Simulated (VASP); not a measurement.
# SrAl2H2 (P-3m1) in VASP: a series of runs

The runs below take SrAl2H2 through single point, with r2SCAN.

Everything below comes from runs of VASP 6.6.1. Logs are shortened: lines on timing, memory, paths and dates and some standing lists are left out, and cuts for length are marked.

## (1) The cell of the first run

The structure is trigonal, space group P-3m1 (No. 164). The conventional cell has a = 4.593 Å, b = 4.593 Å, c = 4.863 Å, α = 90.00°, β = 90.00°, γ = 120.00°. Sr (site symmetry -3m) has 6 H at 2.69 Å and 12 Al at 3.47 to 3.74 Å within 3.8 Å. Within 2.3 Å of Al (site symmetry 3m) lie 1 H at 1.76 Å. Within 2.3 Å of H (site symmetry 3m) lie 1 Al at 1.76 Å.

## (2) Single point, r2SCAN (strain +0.015 along x and y, +0.030 along z)

The input, POSCAR:

```
SrAl2H2
1.0
    4.5931774080      0.0000000000      0.0000000000
   -2.2965887040      3.9778083195      0.0000000000
    0.0000000000      0.0000000000      4.8630420000
Sr Al H
1 2 2
Direct
    0.0000000000      0.0000000000      0.0000000000
    0.3333333333      0.6666666667      0.4589000000
    0.6666666667      0.3333333333      0.5411000000
    0.3333333333      0.6666666667      0.0976000000
    0.6666666667      0.3333333333      0.9024000000
```

The input, INCAR.step1:

```
SYSTEM = SrAl2H2
  PREC = Accurate
  ENCUT = 520
  ISMEAR = 0
  SIGMA = 0.15
  LREAL = .False.
  LASPH = .True.
  NELM = 100
  NBANDS = 17
  GGA = PE
  ALGO = Normal
  EDIFF = 1E-4
  LWAVE = .True.
  LCHARG = .False.
```

The input, INCAR.step2:

```
SYSTEM = SrAl2H2
  PREC = Accurate
  ENCUT = 520
  EDIFF = 1E-6
  ISMEAR = 0
  SIGMA = 0.15
  LREAL = .False.
  LASPH = .True.
  NELM = 100
  ALGO = Normal
  ISIF = 2
  LWAVE = .False.
  LCHARG = .False.
  METAGGA = R2SCAN
  LMIXTAU = .True.
  NBANDS = 17
  ISTART = 1
```

The input, KPOINTS:

```
Automatic mesh
0
Gamma
  12 12 10
  0 0 0
```

Potentials or basis: VASP PAW PBE potentials, release 64 (Sr_sv, Al, H).

Run with:

```bash
> cat potpaw_PBE.64/Sr_sv/POTCAR potpaw_PBE.64/Al/POTCAR potpaw_PBE.64/H/POTCAR > POTCAR
> cp INCAR.step1 INCAR
> mpirun -np 1 vasp_std > vasp.out
> cp INCAR.step2 INCAR
> mpirun -np 1 vasp_std > vasp.out
```

OUTCAR:

```text
SYSTEM = SrAl2H2
   PREC = Accurate
   ENCUT = 520
   EDIFF = 1E-6
   ISMEAR = 0
   LREAL = .False.
   LASPH = .True.
   NELM = 100
   ISIF = 2
   METAGGA = R2SCAN
   ISTART = 1

 ion  position               nearest neighbor table
   1  0.000  0.000  0.000-   4 2.69   5 2.69   5 2.69   4 2.69   5 2.69   4 2.69   2 3.47   3 3.47
                             2 3.47   3 3.47   3 3.47   2 3.47   3 3.74   2 3.74   3 3.74   2 3.74
   2  0.333  0.667  0.459-   4 1.76   3 2.68   3 2.68   3 2.68   1 3.47   1 3.47   1 3.47   1 3.74
                             1 3.74   1 3.74
   3  0.667  0.333  0.541-   5 1.76   2 2.68   2 2.68   2 2.68   1 3.47   1 3.47   1 3.47   1 3.74
                             1 3.74   1 3.74
   4  0.333  0.667  0.098-   2 1.76   1 2.69   1 2.69   1 2.69
   5  0.667  0.333  0.902-   3 1.76   1 2.69   1 2.69   1 2.69

  LATTYP: Found a hexagonal cell.
 ALAT       =     4.5931774080
 C/A-ratio  =     1.0587533570

  Lattice vectors:

 A1 = (   4.5931774080,   0.0000000000,   0.0000000000)
 A2 = (  -2.2965887040,   3.9778083195,   0.0000000000)
 A3 = (   0.0000000000,   0.0000000000,   4.8630420000)

Analysis of symmetry for initial positions (statically):
=====================================================================
 Subroutine PRICEL returns:
 Original cell was already a primitive cell.

 Routine SETGRP: Setting up the symmetry group for a
 hexagonal supercell.

 Subroutine GETGRP returns: Found 12 space group operations
 (whereof 12 operations were pure point group operations)
 out of a pool of 24 trial point group operations.

The static configuration has the point symmetry D_3d.

Analysis of symmetry for dynamics (positions and initial velocities):
=====================================================================
 Subroutine PRICEL returns:
 Original cell was already a primitive cell.

 Routine SETGRP: Setting up the symmetry group for a
 hexagonal supercell.

 Subroutine GETGRP returns: Found 12 space group operations
 (whereof 12 operations were pure point group operations)
 out of a pool of 24 trial point group operations.

The dynamic configuration has the point symmetry D_3d.

 Subroutine INISYM returns: Found 12 space group operations
 (whereof 12 operations are pure point group operations),
 and found     1 'primitive' translations

----------------------------------------------------------------------------------------

[... 102 lines left out ...]
   IBRION =     -1    ionic relax: 0-MD 1-quasi-New 2-CG
   NFREE  =      0    steps in history (QN), initial steepest desc. (CG)
   ISIF   =      2    stress and relaxation
   ISYM   =      2    0-nonsym 1-usesym 2-fastsym
   POTIM  = 0.5000    time-step for ionic-motion
   TEBEG  =    0.0;   TEEND  =   0.0 temperature during run
   PSTRESS=    0.0 pullay stress
   NELECT =      18.0000    total number of electrons
   NUPDOWN=      -1.0000    fix difference up-down
   EMIN   =  10.00;   EMAX   =-10.00  energy-range for DOS
   EFERMI =   0.00;   METHOD = LEGACY
   ISMEAR =     0;   SIGMA  =   0.15  broadening in eV -4-tet -1-fermi 0-gaus
   EFERMI_NEDOS =   21; number of points for ismear=-14 and -15
   IALGO  =     38    algorithm
   IMIX   =      4    mixing-type and parameters
     AMIX     =   0.40;   BMIX     =  1.00
     AMIX_MAG =   1.60;   BMIX_MAG =  1.00
  volume/ion in A,a.u.               =      17.77       119.92
  Fermi-wavevector in a.u.,A,eV,Ry     =   0.961488  1.816949 12.578036  0.924460
  Thomas-Fermi vector in A             =   2.090864
   LORBIT       =      0    0 simple, 1 ext, 2 COOP (PROOUT), +10 PAW based schemes
   METAGGA = R2SCAN    functional components
   LHFCALC =     F    Hartree Fock is set to
   AEXX    =    0.0000 exact exchange contribution
   IVDW    =     0    specifies the selected vdW correction
   LEPSILON=     F    determine dielectric tensor
   LRPA    =     F    only Hartree local field effects (RPA)
 non-spin polarized calculation
 Gauss-broadening in eV      SIGMA  =   0.15
  energy-cutoff  :      520.00
  volume of cell :       88.85
 maximum number of plane-waves:      2430
 NGX is ok and might be reduce to    36
   NGX = 17   NGY = 17   NGZ = 19

 number of electron      18.0000000 magnetization

 Free energy of the ion-electron system (eV)
  ---------------------------------------------------
  ext. energy  EPLUGINS =         0.00000000
  ---------------------------------------------------
  free energy    TOTEN  =       -37.29903559 eV

  energy without entropy =      -37.29644914  energy(sigma->0) =      -37.29774237

 E-fermi :   3.8442     XC(G=0):  -9.2523

 val. band max:        3.8365253624   @ k =   0.4167  -0.0000   0.0000
 cond. band min:       3.8631189323   @ k =   0.4167  -0.0000   0.1000
 fundamental gap:      0.0265935699
 Fermi energy:         3.8442042632

 k-point     1 :       0.0000    0.0000    0.0000
  band No.  band energies     occupation
      1     -33.6719      2.00000
      2     -15.0703      2.00000
      3     -15.0144      2.00000
      4     -15.0143      2.00000
      5      -5.1661      2.00000
      6      -0.7446      2.00000
[... 457 lines left out ...]
      4     -15.0192      2.00000
      5      -4.8360      2.00000
      6      -1.2292      2.00000
[... 9 lines left out ...]
     16       8.4619      0.00000
     17       8.7974      0.00000

 [... further k-points ...]

------------------------ aborting loop because EDIFF is reached ----------------------------------------

  FORCE on cell =-STRESS in cart. coord.  units (eV):
  Direction    XX          YY          ZZ          XY          YZ          ZX
  --------------------------------------------------------------------------------------
  -------------------------------------------------------------------------------------
  Total       -1.3565927     -1.3565927     -2.0621591      0.0000000      0.0000000      0.0000000
  in kB      -24.4621699    -24.4621699    -37.1849886      0.0000000      0.0000000      0.0000000
  external PRESSURE =     -28.7031095 kB  Pullay stress =       0.0000000 kB

 VOLUME and BASIS-vectors are now :
 -----------------------------------------------------------------------------
  energy-cutoff  :      520.00
  volume of cell :       88.85
      direct lattice vectors                 reciprocal lattice vectors
     4.593177408  0.000000000  0.000000000     0.217714212  0.125697359  0.000000000
    -2.296588704  3.977808319  0.000000000     0.000000000  0.251394718  0.000000000
     0.000000000  0.000000000  4.863042000     0.000000000  0.000000000  0.205632606

 POSITION                                       TOTAL-FORCE (eV/Angst)
 -----------------------------------------------------------------------------------
      0.00000      0.00000      0.00000        -0.000000      0.000000      0.000000
     -0.00000      2.65187      2.23165         0.000000     -0.000000     -0.252541
      2.29659      1.32594      2.63139        -0.000000      0.000000      0.252541
     -0.00000      2.65187      0.47463        -0.000000      0.000000      0.381137
      2.29659      1.32594      4.38841        -0.000000     -0.000000     -0.381137
 -----------------------------------------------------------------------------------
    total drift:                               -0.000000      0.000000     -0.000000

  FREE ENERGIE OF THE ION-ELECTRON SYSTEM (eV)
  ---------------------------------------------------
  free  energy   TOTEN  =       -37.2990355909 eV

  energy  without entropy=      -37.2964491424  energy(sigma->0) =      -37.29774237
```

OUTCAR.step1:

```text
SYSTEM = SrAl2H2
   PREC = Accurate
   ENCUT = 520
   ISMEAR = 0
   LREAL = .False.
   LASPH = .True.
   NELM = 100
[... 716 lines left out ...]
      2.29659      1.32594      2.63139         0.000000     -0.000000      0.108268
     -0.00000      2.65187      0.47463         0.000000     -0.000000      0.241620
      2.29659      1.32594      4.38841        -0.000000      0.000000     -0.241620
 -----------------------------------------------------------------------------------
    total drift:                               -0.000000      0.000000     -0.000000

  FREE ENERGIE OF THE ION-ELECTRON SYSTEM (eV)
  ---------------------------------------------------
  free  energy   TOTEN  =       -17.3646371473 eV

  energy  without entropy=      -17.3614050544  energy(sigma->0) =      -17.36302110
```

Wall time 25 min (1 thread of AMD EPYC 7R43 (Zen 3), shared host); peak memory 0.36 GiB.

Results:

* Free energy: -37.2990 eV
* Pressure: -2.9 GPa
* Largest force: 0.381 eV/Å
* Band gap on the k mesh: zero (bands 9 and 10 overlap by 0.39 eV)

Forces on the atoms (eV/Å):
```
Sr   0.000  0.000  0.000
Al   0.000  0.000 -0.253
Al   0.000  0.000  0.253
H    0.000  0.000  0.381
H    0.000  0.000 -0.381
```

Levels at points of the mesh, in eV from the Fermi level:
```csv
k point,band 6,band 7,band 8,band 9,band 10,band 11,band 12,band 13
"(0.00, 0.00, 0.00)",-4.59,-3.64,-0.53,-0.53,0.36,2.74,2.74,3.92
"(0.50, 0.00, 0.00)",-6.58,-3.08,-2.29,-1.15,-0.10,2.04,2.40,2.88
"(0.00, 0.00, 0.50)",-7.08,-2.75,0.29,0.29,1.26,1.26,1.57,2.06
"(0.50, 0.00, 0.50)",-6.00,-4.27,-3.94,-1.44,1.40,2.80,3.93,4.74
```

Caveat: the cell differs from its parent crystal (strain +0.015 along x and y, +0.030 along z); the PAW data sets were made with another functional, which shifts forces and pressure a little.

## (3) Single point, r2SCAN (strain +0.030 along x and y, +0.015 along z)

Changes to POSCAR since step 2:

```diff
@@ -2,5 +2,5 @@
 1.0
-    4.5931774080      0.0000000000      0.0000000000
-   -2.2965887040      3.9778083195      0.0000000000
-    0.0000000000      0.0000000000      4.8630420000
+    4.6610568771      0.0000000000      0.0000000000
+   -2.3305284386      4.0365936641      0.0000000000
+    0.0000000000      0.0000000000      4.7922210000
 Sr Al H
```

The input, INCAR.step1:

```
SYSTEM = SrAl2H2
PREC     = Accurate       ! precision mode
ENCUT    = 520            ! plane-wave cutoff, eV
ISMEAR   = 0              ! smearing method
SIGMA    = 0.15           ! smearing width, eV
LREAL    = .False.        ! projectors in reciprocal space
LASPH    = .True.         ! aspherical terms in the spheres
NELM     = 100            ! most SCF steps
NBANDS   = 17             ! bands
GGA      = PE             ! functional
ALGO     = Normal         ! electronic algorithm
EDIFF    = 1E-4           ! SCF threshold, eV
LWAVE    = .True.         ! write WAVECAR
LCHARG   = .False.        ! write CHGCAR
```

The input, INCAR.step2:

```
SYSTEM = SrAl2H2
PREC     = Accurate       ! precision mode
ENCUT    = 520            ! plane-wave cutoff, eV
EDIFF    = 1E-6           ! SCF threshold, eV
ISMEAR   = 0              ! smearing method
SIGMA    = 0.15           ! smearing width, eV
LREAL    = .False.        ! projectors in reciprocal space
LASPH    = .True.         ! aspherical terms in the spheres
NELM     = 100            ! most SCF steps
ALGO     = Normal         ! electronic algorithm
ISIF     = 2              ! what is computed and relaxed
LWAVE    = .False.        ! write WAVECAR
LCHARG   = .False.        ! write CHGCAR
METAGGA  = R2SCAN         ! meta-GGA
LMIXTAU  = .True.       
NBANDS   = 17             ! bands
ISTART   = 1
```

KPOINTS is that of step 2.

Potentials or basis: VASP PAW PBE potentials, release 64 (Sr_sv, Al, H).

Run with:

```bash
> cat potpaw_PBE.64/Sr_sv/POTCAR potpaw_PBE.64/Al/POTCAR potpaw_PBE.64/H/POTCAR > POTCAR
> cp INCAR.step1 INCAR
> mpirun -np 1 vasp_std > vasp.out
> cp INCAR.step2 INCAR
> mpirun -np 1 vasp_std > vasp.out
```

It took 16 min on 1 thread of AMD EPYC 7R43 (Zen 3), shared host; peak memory 0.37 GiB.

It converged, with:

| Quantity | Value |
| --- | --- |
| Free energy | -37.2715 eV |
| Pressure | -3.5 GPa |
| Largest force | 0.221 eV/Å |
| Band gap on the k mesh | zero (bands 9 and 10 overlap by 0.27 eV) |

Forces in eV/Å, atoms in the order of the input:
```
Sr   0.000  0.000  0.000
Al   0.000  0.000 -0.137
Al   0.000  0.000  0.137
H    0.000  0.000  0.221
H    0.000  0.000 -0.221
```

Stress tensor (GPa, compression positive):
```
-4.04  0.00  0.00
 0.00 -4.04  0.00
 0.00  0.00 -2.47
```

Levels at points of the mesh, in eV from the Fermi level:
```tsv
k point	band 5	band 6	band 7	band 8	band 9	band 10	band 11	band 12	band 13	band 14
(0.00, 0.00, 0.00)	-8.96	-4.64	-3.44	-0.63	-0.63	0.36	2.61	2.61	3.90	3.90
(0.50, 0.00, 0.00)	-7.28	-6.60	-2.99	-2.17	-1.20	-0.04	2.07	2.52	2.90	4.27
(0.00, 0.00, 0.50)	-7.68	-7.04	-2.81	0.23	0.23	1.15	1.15	1.38	2.00	2.00
(0.50, 0.00, 0.50)	-6.80	-6.03	-4.25	-3.90	-1.47	1.33	2.81	3.82	4.67	4.80
```

Caveat: the cell differs from its parent crystal (strain +0.030 along x and y, +0.015 along z); the cell stands under tension; the PAW data sets were made with another functional, which shifts forces and pressure a little.

## (4) Single point, r2SCAN (strain +0.030 along x and y, +0.030 along z)

Changes to POSCAR since step 3:

```diff
@@ -4,3 +4,3 @@
    -2.3305284386      4.0365936641      0.0000000000
-    0.0000000000      0.0000000000      4.7922210000
+    0.0000000000      0.0000000000      4.8630420000
 Sr Al H
```

The input, INCAR.step1:

```
SYSTEM = SrAl2H2
PREC = Accurate ; ENCUT = 520
ISMEAR = 0 ; SIGMA = 0.15
LREAL = .FALSE. ; LASPH = .TRUE.
NELM = 60 ; NBANDS = 17
GGA = PE ; ALGO = Normal
EDIFF = 1E-4 ; LWAVE = .TRUE.
LCHARG = .FALSE.
```

The input, INCAR.step2:

```
SYSTEM = SrAl2H2
PREC = Accurate ; ENCUT = 520
EDIFF = 1E-6 ; ISMEAR = 0
SIGMA = 0.15 ; LREAL = .FALSE.
LASPH = .TRUE. ; NELM = 60
ALGO = Normal ; ISIF = 2
LWAVE = .FALSE. ; LCHARG = .TRUE.
METAGGA = R2SCAN ; LMIXTAU = .TRUE.
LELF = .TRUE. ; LVHAR = .TRUE.
NBANDS = 17 ; ISTART = 1
```

The input, KPOINTS:

```
Automatic mesh
0
G
  12 12 10
  0 0 0
```

Run with:

```bash
> cat potpaw_PBE.64/Sr_sv/POTCAR potpaw_PBE.64/Al/POTCAR potpaw_PBE.64/H/POTCAR > POTCAR
> cp INCAR.step1 INCAR
> mpirun -np 1 vasp_std > vasp.out
> cp INCAR.step2 INCAR
> mpirun -np 1 vasp_std > vasp.out
```

It took 18 min on 1 thread of AMD EPYC 7R43 (Zen 3), shared host; peak memory 0.38 GiB.

Results (log left out):

```
Free energy            : -37.2450 eV
Pressure               : -4.1 GPa
Largest force          : 0.369 eV/Å
Band gap on the k mesh : zero (bands 9 and 10 overlap by 0.29 eV)
```

Forces in eV/Å, atoms in the order of the input:
```
Sr   0.000  0.000  0.000
Al   0.000  0.000 -0.246
Al   0.000  0.000  0.246
H    0.000  0.000  0.369
H    0.000  0.000 -0.369
```

Stress tensor (GPa, compression positive):
```
-4.16  0.00  0.00
 0.00 -4.16  0.00
 0.00  0.00 -3.98
```

Levels at points of the mesh, in eV from the Fermi level:
```csv
k point,band 6,band 7,band 8,band 9,band 10,band 11,band 12,band 13
"(0.00, 0.00, 0.00)",-4.60,-3.52,-0.58,-0.58,0.33,2.63,2.63,3.85
"(0.50, 0.00, 0.00)",-6.54,-3.01,-2.24,-1.18,-0.05,1.96,2.41,2.86
"(0.00, 0.00, 0.50)",-6.99,-2.78,0.24,0.24,1.20,1.20,1.37,2.02
"(0.50, 0.00, 0.50)",-5.99,-4.22,-3.90,-1.44,1.32,2.73,3.81,4.65
```

Caveat: the cell differs from its parent crystal (strain +0.030 along x and y, +0.030 along z); the cell stands under tension; the PAW data sets were made with another functional, which shifts forces and pressure a little.

(Part 1 of 2 ends here.)

The gap in the log of VASP goes by the Fermi energy; the results here count the filled bands.